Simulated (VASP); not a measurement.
## CsBa2Zn2F8 (a cell with a defect): single point with PBE+D3(BJ)

The system is CsBa2Zn2F8 (a cell with a defect).

```
Cs Ba Zn F
1.0
     3.00167    1.73302    7.16795
    -3.00167    1.73302    7.16795
     0.00000   -3.46603    7.16795
Cs Ba Zn F
1 2 2 8
Direct
  0.24278 0.21622 0.20526
  0.01834 0.96537 0.02267
  0.76235 0.82624 0.79597
  0.37489 0.39784 0.40596
  0.64346 0.55614 0.60531
  0.19339 0.76607 0.36008
  0.54834 0.52925 0.99671
  0.29157 0.20202 0.79073
  0.73631 0.17862 0.76768
  0.27453 0.73431 0.69360
  0.73011 0.64133 0.25179
  0.97676 0.52898 0.50181
  0.53934 0.03780 0.46229
```

```yaml
Program: VASP 6.6.1
Task: single point
Functional: PBE
Dispersion: D3(BJ)
Potentials_or_basis: VASP PAW PBE potentials, release 64 (Cs_sv, Ba_sv, Zn, F)
Cutoff: 520 eV
k_mesh: 2 × 2 × 2
Occupations: fermi-dirac, width 0.05 eV
Spin: no spin polarisation
Dipole_correction: no
Charge: 1
Further_INCAR_settings: ALGO = Fast; EDIFF = 1e-06; NBANDS = 66; NELECT = 108.0
```

The largest force is 0.917 eV/Å. The band gap on the k mesh is 4.15 eV, indirect (least direct gap 4.20 eV). The dispersion energy per atom is -0.148 eV.

Forces on the atoms (eV/Å):
```
Cs   0.070 -0.346 -0.175
Ba  -0.011  0.274 -0.553
Ba   0.772 -0.122 -0.230
Zn  -0.856 -0.071  0.006
Zn  -0.315  0.303 -0.141
F    0.235  0.354 -0.198
F    0.030 -0.434  0.043
F   -0.432 -0.110  0.500
F    0.113  0.225  0.680
F   -0.311 -0.687  0.521
F    0.014  0.338  0.162
F    0.141 -0.165 -0.452
F    0.550  0.441 -0.162
```

Levels at points of the mesh, in eV from the valence-band top:
```tsv
k point	band 50	band 51	band 52	band 53	band 54	band 55	band 56	band 57	band 58	band 59
(0.00, 0.00, 0.00)	-0.62	-0.40	-0.28	-0.15	-0.05	4.15	6.15	7.00	7.15	7.52
(0.50, 0.00, 0.00)	-0.64	-0.56	-0.34	-0.29	-0.09	5.29	6.30	6.82	7.81	8.04
(0.00, 0.50, 0.00)	-0.76	-0.69	-0.48	-0.34	-0.10	5.54	6.30	7.51	7.58	7.73
(0.00, 0.00, 0.50)	-0.70	-0.58	-0.41	-0.36	-0.03	5.45	6.15	7.19	7.51	7.97
(0.50, 0.50, 0.00)	-0.64	-0.59	-0.46	-0.32	0.00	5.54	6.20	7.03	7.26	7.99
(0.50, 0.00, 0.50)	-0.75	-0.66	-0.55	-0.37	-0.09	5.57	6.18	7.18	7.54	7.90
(0.00, 0.50, 0.50)	-0.65	-0.59	-0.33	-0.28	-0.10	5.38	6.26	7.09	7.68	7.81
(0.50, 0.50, 0.50)	-0.67	-0.45	-0.27	-0.12	-0.03	4.75	5.77	7.02	7.22	7.44
```

It took 7.4 min on 1 thread of Intel(R) Xeon(R) Platinum 8488C (Sapphire Rapids), with other jobs on the host, peak memory 0.54 GiB.

Caveat: the k mesh is coarse (spacing up to 0.62 Å⁻¹), so the values aren't converged; the cell carries a net charge on a neutralising background, which shifts energy and pressure; the cell is charged against a uniform background, so pressure and absolute levels hang on convention; spin-orbit coupling is left out, which moves the levels of the heavy elements. As with any semilocal functional, this PBE gap is likely too small.
